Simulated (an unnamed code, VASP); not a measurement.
# C (Graphite 3R): VASP beside the unnamed code, part 2 of 2

One calculation is typed for both programs; each brings its own data sets. How far apart do they land? The cell is taken from a series of runs on this material, whose earlier steps may have relaxed, scaled, displaced or heated it; both programs get it as it stands.

VASP 6.6.1 and the unnamed code.

So far: The structure; the unnamed code: zone-centre phonons, PBEsol with D3(BJ).

## Step 3: VASP: zone-centre phonons, PBEsol with D3(BJ)

Level of this step: PBEsol with D3(BJ); plane waves and PAW (C) (VASP).

The same cell, functional and mesh now go to VASP, with its own data sets.

Lines of VASP's logs that name or quote its potential files are left out.

The input, INCAR:

```
SYSTEM = C
PREC = Accurate
ENCUT = 600
EDIFF = 1E-08
NELM = 120
ISMEAR = 0
SIGMA = 0.01
LREAL = .FALSE.
ALGO = Normal
GGA = PS
IVDW = 12
NBANDS = 10
LORBIT = 11
LWAVE = .FALSE.
LCHARG = .FALSE.
ISIF = 2
IBRION = 6
NFREE = 2
POTIM = 0.015
NSW = 1
LASPH = .TRUE.
GGA_COMPAT = .FALSE.
EFERMI = MIDGAP
KPAR = 2
```

The input, POSCAR:

```
C
1.0
    1.2291671020      0.7096599573      3.2699616580
   -1.2291671020      0.7096599573      3.2699616580
    0.0000000000     -1.4193199145      3.2699616580
C
2
Direct
    0.8334334812      0.8334334812      0.8334334812
    0.1665665188      0.1665665188      0.1665665188
```

The input, KPOINTS:

```
Automatic mesh
0
Gamma
12 12 12
0 0 0
```

Potentials, in the order of the species: C (PBE family, release 64).

Launch:

```sh
mpirun -np 2 vasp_std
```

Numbers of over 12 decimals in the logs are rounded to 6 here.

Log:

```text
[banner, memory and clock lines left out]
running    2 mpi-ranks, on    1 nodes
 distrk:  each k-point on    1 cores,    2 groups
 distr:  one band on    1 cores,    1 groups

 POSCAR found type information on POSCAR C
 POSCAR found :  1 types and       2 ions
|                                                                             |
|               ----> ADVICE to this user running VASP <----                  |
|                                                                             |
|     You enforced a specific xc type in the INCAR file but a different       |
|     [... a line on the potential file left out ...]
|     I HOPE YOU KNOW WHAT YOU ARE DOING!                                     |
|                                                                             |

 LDA part: xc-table for (Slater+PW92), standard interpolation
 POSCAR, INCAR and KPOINTS ok, starting setup
 FFT: planning ... GRIDC
 FFT: planning ... GRID_SOFT
 FFT: planning ... GRID
 WAVECAR not read
 entering main loop
       N       E                     dE             d eps       ncg     rms          rms(c)
DAV:   1     0.717403733412E+01    0.71740E+01   -0.49867E+03  3844   0.819E+02
DAV:   2    -0.198201806063E+02   -0.26994E+02   -0.25667E+02  5070   0.143E+02
DAV:   3    -0.204616351468E+02   -0.64145E+00   -0.64015E+00  4688   0.192E+01
DAV:   4    -0.204640292887E+02   -0.23941E-02   -0.23939E-02  4558   0.138E+00
DAV:   5    -0.204640379015E+02   -0.86128E-05   -0.86126E-05  4630   0.748E-02    0.640E+00
DAV:   6    -0.195659853236E+02    0.89805E+00   -0.83458E-01  4152   0.556E+00    0.369E+00
DAV:   7    -0.192828323369E+02    0.28315E+00   -0.88082E-01  4274   0.578E+00    0.965E-01
DAV:   8    -0.192842514866E+02   -0.14191E-02   -0.16440E-02  4182   0.903E-01    0.113E-01
DAV:   9    -0.192840862473E+02    0.16524E-03   -0.44605E-04  4366   0.143E-01    0.529E-02
DAV:  10    -0.192841268362E+02   -0.40589E-04   -0.84188E-05  4246   0.684E-02    0.252E-02
DAV:  11    -0.192841255225E+02    0.13137E-05   -0.42977E-06  4638   0.127E-02    0.612E-03
DAV:  12    -0.192841256221E+02   -0.99650E-07   -0.31401E-07  4300   0.425E-03    0.103E-03
DAV:  13    -0.192841255864E+02    0.35692E-07   -0.36178E-08  4686   0.129E-03    0.357E-04
DAV:  14    -0.192841255855E+02    0.91165E-09   -0.10878E-09  2304   0.245E-04
   1 F= -.19510243E+02 E0= -.19510243E+02  d E =0.000000E+00
[...]
2 F= -.19504008E+02 E0= -.19504008E+02  d E =0.000000E+00
[...]
3 F= -.19504008E+02 E0= -.19504008E+02  d E =0.000000E+00
[...]
4 F= -.19508400E+02 E0= -.19508400E+02  d E =0.000000E+00
 Finite differences progress:
  Degree of freedom:   2/  2
  Displacement:        1/  2
  Total:               3/  4
 bond charge predicted
       N       E                     dE             d eps       ncg     rms          rms(c)
DAV:   1    -0.192829503557E+02   -0.66537E-03   -0.20178E+00  3840   0.109E+01    0.238E-01
DAV:   2    -0.192829014709E+02    0.48885E-04   -0.87651E-03  4328   0.870E-01    0.143E-01
DAV:   3    -0.192822744848E+02    0.62699E-03   -0.19184E-03  4446   0.293E-01    0.133E-02
DAV:   4    -0.192822636165E+02    0.10868E-04   -0.74560E-05  4586   0.758E-02    0.539E-03
DAV:   5    -0.192822603210E+02    0.32956E-05   -0.10070E-05  4298   0.218E-02    0.141E-03
DAV:   6    -0.192822602639E+02    0.57096E-07   -0.72471E-07  4706   0.674E-03    0.382E-04
DAV:   7    -0.192822602630E+02    0.86811E-09   -0.20085E-08  3802   0.116E-03
   5 F= -.19508381E+02 E0= -.19508381E+02  d E =0.000000E+00
 Finite differences progress:
  Degree of freedom:   2/  2
  Displacement:        2/  2
  Total:               4/  4
```

Parts of OUTCAR (step 3):

```text
ion  position               nearest neighbor table
   1  0.833  0.833  0.833-   2 1.42   2 1.42   2 1.42
   2  0.167  0.167  0.167-   1 1.42   1 1.42   1 1.42

  LATTYP: Found a trigonal (rhomboedric) cell.
 ALAT       =     3.5647045129
 COS(alpha) =     0.7622038714

 Subroutine GETGRP returns: Found 12 space group operations
 (whereof 12 operations were pure point group operations)

The static configuration has the point symmetry D_3d.

 Found    189 irreducible k-points:

   k-points           NKPTS =    189   k-points in BZ     NKDIM =    189   number of bands    NBANDS=     10

   dimension x,y,z NGX =    28 NGY =   28 NGZ =   28
   dimension x,y,z NGXF=    56 NGYF=   56 NGZF=   56

   ENCUT  =  600.0 eV  44.10 Ry    6.64 a.u.   7.12  7.12  7.12*2*pi/ulx,y,z

   NELECT =       8.0000    total number of electrons

 k-points in reciprocal lattice and weights: Automatic mesh
   0.00000000  0.00000000  0.00000000       0.001
   0.08333333  0.00000000  0.00000000       0.003
   0.16666667 -0.00000000  0.00000000       0.003
   0.25000000  0.00000000  0.00000000       0.003
   0.33333333  0.00000000  0.00000000       0.003
   0.41666667  0.00000000  0.00000000       0.003
   0.50000000  0.00000000  0.00000000       0.002
   0.08333333  0.08333333  0.00000000       0.003
   0.16666667  0.08333333  0.00000000       0.007
[...]
-0.41666667  0.50000000  0.41666667       0.003
   0.50000000  0.50000000  0.50000000       0.001

 Edisp (eV)   -0.22611

 average (electrostatic) potential at core
       1 -50.5686       2 -50.5685

 E-fermi :   4.8709

 k-point     1 :       0.0000    0.0000    0.0000
  band No.  band energies     occupation
      1     -14.8361      2.00000
      2      -1.5839      2.00000
      3       1.9257      2.00000
      4       1.9257      2.00000
      5       9.1106      0.00000
      6      13.2916      0.00000
      7      13.2916      0.00000
      8      16.3375      0.00000
      9      17.8473      0.00000
    ...

 k-point     2 :       0.0833    0.0000    0.0000
  band No.  band energies     occupation
      1     -14.6666      2.00000
      2      -1.4171      2.00000
      3       1.2730      2.00000
      4       1.5840      2.00000
      5       9.3517      0.00000
      6      13.3728      0.00000
      7      13.9934      0.00000
      8      15.7507      0.00000
      9      18.1398      0.00000
    ...

 k-point     3 :       0.1667   -0.0000    0.0000
  band No.  band energies     occupation
      1     -14.1602      2.00000
      2      -0.9194      2.00000
      3      -0.3752      2.00000
      4       0.7851      2.00000
      5      10.0717      0.00000
      6      13.3665      0.00000
      7      14.2175      0.00000
      8      15.8521      0.00000
      9      19.0507      0.00000
    ...

 Edisp (eV)   -0.22612

  Total       0.05980     0.05980    -0.02833     0.00000    -0.00000     0.00000
  in kB       5.59871     5.59871    -2.65236     0.00000    -0.00000     0.00000
  external pressure =        2.85 kB  Pullay stress =        0.00 kB

  energy-cutoff  :      600.00
  volume of cell :       17.11
      direct lattice vectors                 reciprocal lattice vectors
     1.229167102  0.709659957  3.269961658     0.406779517  0.234854264  0.101937994
    -1.229167102  0.709659957  3.269961658    -0.406779517  0.234854264  0.101937994
     0.000000000 -1.419319914  3.269961658     0.000000000 -0.469708527  0.101937994

 POSITION                                       TOTAL-FORCE (eV/Angst)
 -----------------------------------------------------------------------------------
      0.00000      0.00000      8.16089         0.000000      0.000000      0.247748
      0.00000      0.00000      1.63400         0.000000     -0.000000     -0.247748
 -----------------------------------------------------------------------------------
    total drift:                               -0.000000      0.000000     -0.000008

  FREE ENERGIE OF THE ION-ELECTRON SYSTEM (eV)
  ---------------------------------------------------
  free  energy   TOTEN  =       -19.5083807832 eV

  energy  without entropy=      -19.5083807832  energy(sigma->0) =      -19.50838078

 Eigenvectors and eigenvalues of the dynamical matrix
 ----------------------------------------------------

   1 f  =   47.491675 THz   298.398994 2PiTHz 1584.151757 cm-1   196.409697 meV
             X         Y         Z           dx          dy          dz
      0.000000  0.000000  8.175887     0.000000    0.707107    0.000000
      0.000000  0.000000  1.633998    -0.000000   -0.707107   -0.000000

   2 f  =   47.491675 THz   298.398994 2PiTHz 1584.151756 cm-1   196.409697 meV
             X         Y         Z           dx          dy          dz
      0.000000  0.000000  8.175887     0.707107   -0.000000    0.000000
      0.000000  0.000000  1.633998    -0.707107    0.000000    0.000000

   3 f  =   25.890069 THz   162.672099 2PiTHz  863.599733 cm-1   107.072672 meV
             X         Y         Z           dx          dy          dz
      0.000000  0.000000  8.175887     0.000000    0.000000   -0.707107
      0.000000  0.000000  1.633998    -0.000000   -0.000000    0.707107

   4 f  =    0.000001 THz     0.000005 2PiTHz    0.000024 cm-1     0.000003 meV
             X         Y         Z           dx          dy          dz
      0.000000  0.000000  8.175887     0.000000    0.000000   -0.707107
      0.000000  0.000000  1.633998     0.000000    0.000000   -0.707107

   5 f  =    0.000001 THz     0.000003 2PiTHz    0.000018 cm-1     0.000002 meV
             X         Y         Z           dx          dy          dz
      0.000000  0.000000  8.175887     0.671017    0.223017    0.000000
      0.000000  0.000000  1.633998     0.671017    0.223017    0.000000

   6 f/i=    0.000001 THz     0.000005 2PiTHz    0.000024 cm-1     0.000003 meV
             X         Y         Z           dx          dy          dz
      0.000000  0.000000  8.175887    -0.223017    0.671017    0.000000
      0.000000  0.000000  1.633998    -0.223017    0.671017    0.000000

 ELASTIC MODULI CONTR FROM IONIC RELAXATION (kBar)
 Direction    XX          YY          ZZ          XY          YZ          ZX
 --------------------------------------------------------------------------------
 XX        -283.2196    283.1699      0.1144     -0.0000     -1.6892     -0.0000
 YY         283.1699   -283.2196      0.1144      0.0000      1.6892      0.0000
 ZZ           0.1144      0.1144     -0.5259     -0.0000     -0.0000     -0.0000
 XY          -0.0000      0.0000     -0.0000   -283.1948     -0.0000     -1.6892
 YZ          -1.6892      1.6892     -0.0000     -0.0000     -0.0101     -0.0000
 ZX          -0.0000      0.0000     -0.0000     -1.6892     -0.0000     -0.0101
 --------------------------------------------------------------------------------

 total charge
# of ion       s       p       d       tot
------------------------------------------
    1        0.859   1.791   0.000   2.651
    2        0.859   1.791   0.000   2.651
--------------------------------------------------
tot          1.718   3.583   0.000   5.301

[... 3 further parts left out ...]
```

Levels, forces or a CONTCAR printed for this step are those of its last displaced cell, not of the structure at rest.

## Step 4: Comparison

Known differences besides the potentials themselves: fixed occupations in the unnamed code, narrow Gaussian smearing in VASP; VASP's run holds the zone centre alone; the cutoff is 420 eV in the unnamed code and 600 eV in VASP; the unnamed code makes its cores anew for this functional, VASP keeps those of its PBE data sets; the unnamed code takes the dispersion share of the force constants at frozen C6 weights, VASP differentiates the full forces; VASP uses finite displacements, the unnamed code perturbation theory. Total energies have different zeros and are not compared.

Both answers:

| quantity | unnamed code | VASP | difference |
| --- | --- | --- | --- |
| optical mode 1 (cm⁻¹) | 865.6 | 863.6 | +0.23 % |
| optical mode 2 to 3 (cm⁻¹) | 1582.9 | 1584.2 | -0.08 % |

Modes are paired by rising frequency, not by their patterns, so a pair may set unlike modes beside each other; they are those without the splitting of longitudinal modes.

## Step 5: Summary of results

```yaml
r_m_s_difference_of_the_optical_zone_centre_modes_each_program_s_sorted_by_frequency_zone_centre_phonons_pbesol_with_d3_bj: 1.5 cm⁻¹
```

What this shows: The r.m.s. difference of the optical zone-centre modes, each program's sorted by frequency is 1.5 cm⁻¹ (zone-centre phonons, PBEsol with D3(BJ)). Such differences can come from data sets, numerical settings and the points named under the comparisons, not from the functional's error against experiment.

[Lines on the potential files, build, host, timing and source positions are cut from VASP's logs without a mark.]

[Logs are printed without paths, hosts, clocks, repeated set-up lines and the standing remarks that a program may print on its own settings, such as how far it seeks lower states.]

[Hosts, paths, dates, database ids (printed as entryN), source tags and the programs' standing remarks are cut or masked in the printed files.]

[VASP runs that did not converge can be left out without a line of their own.]
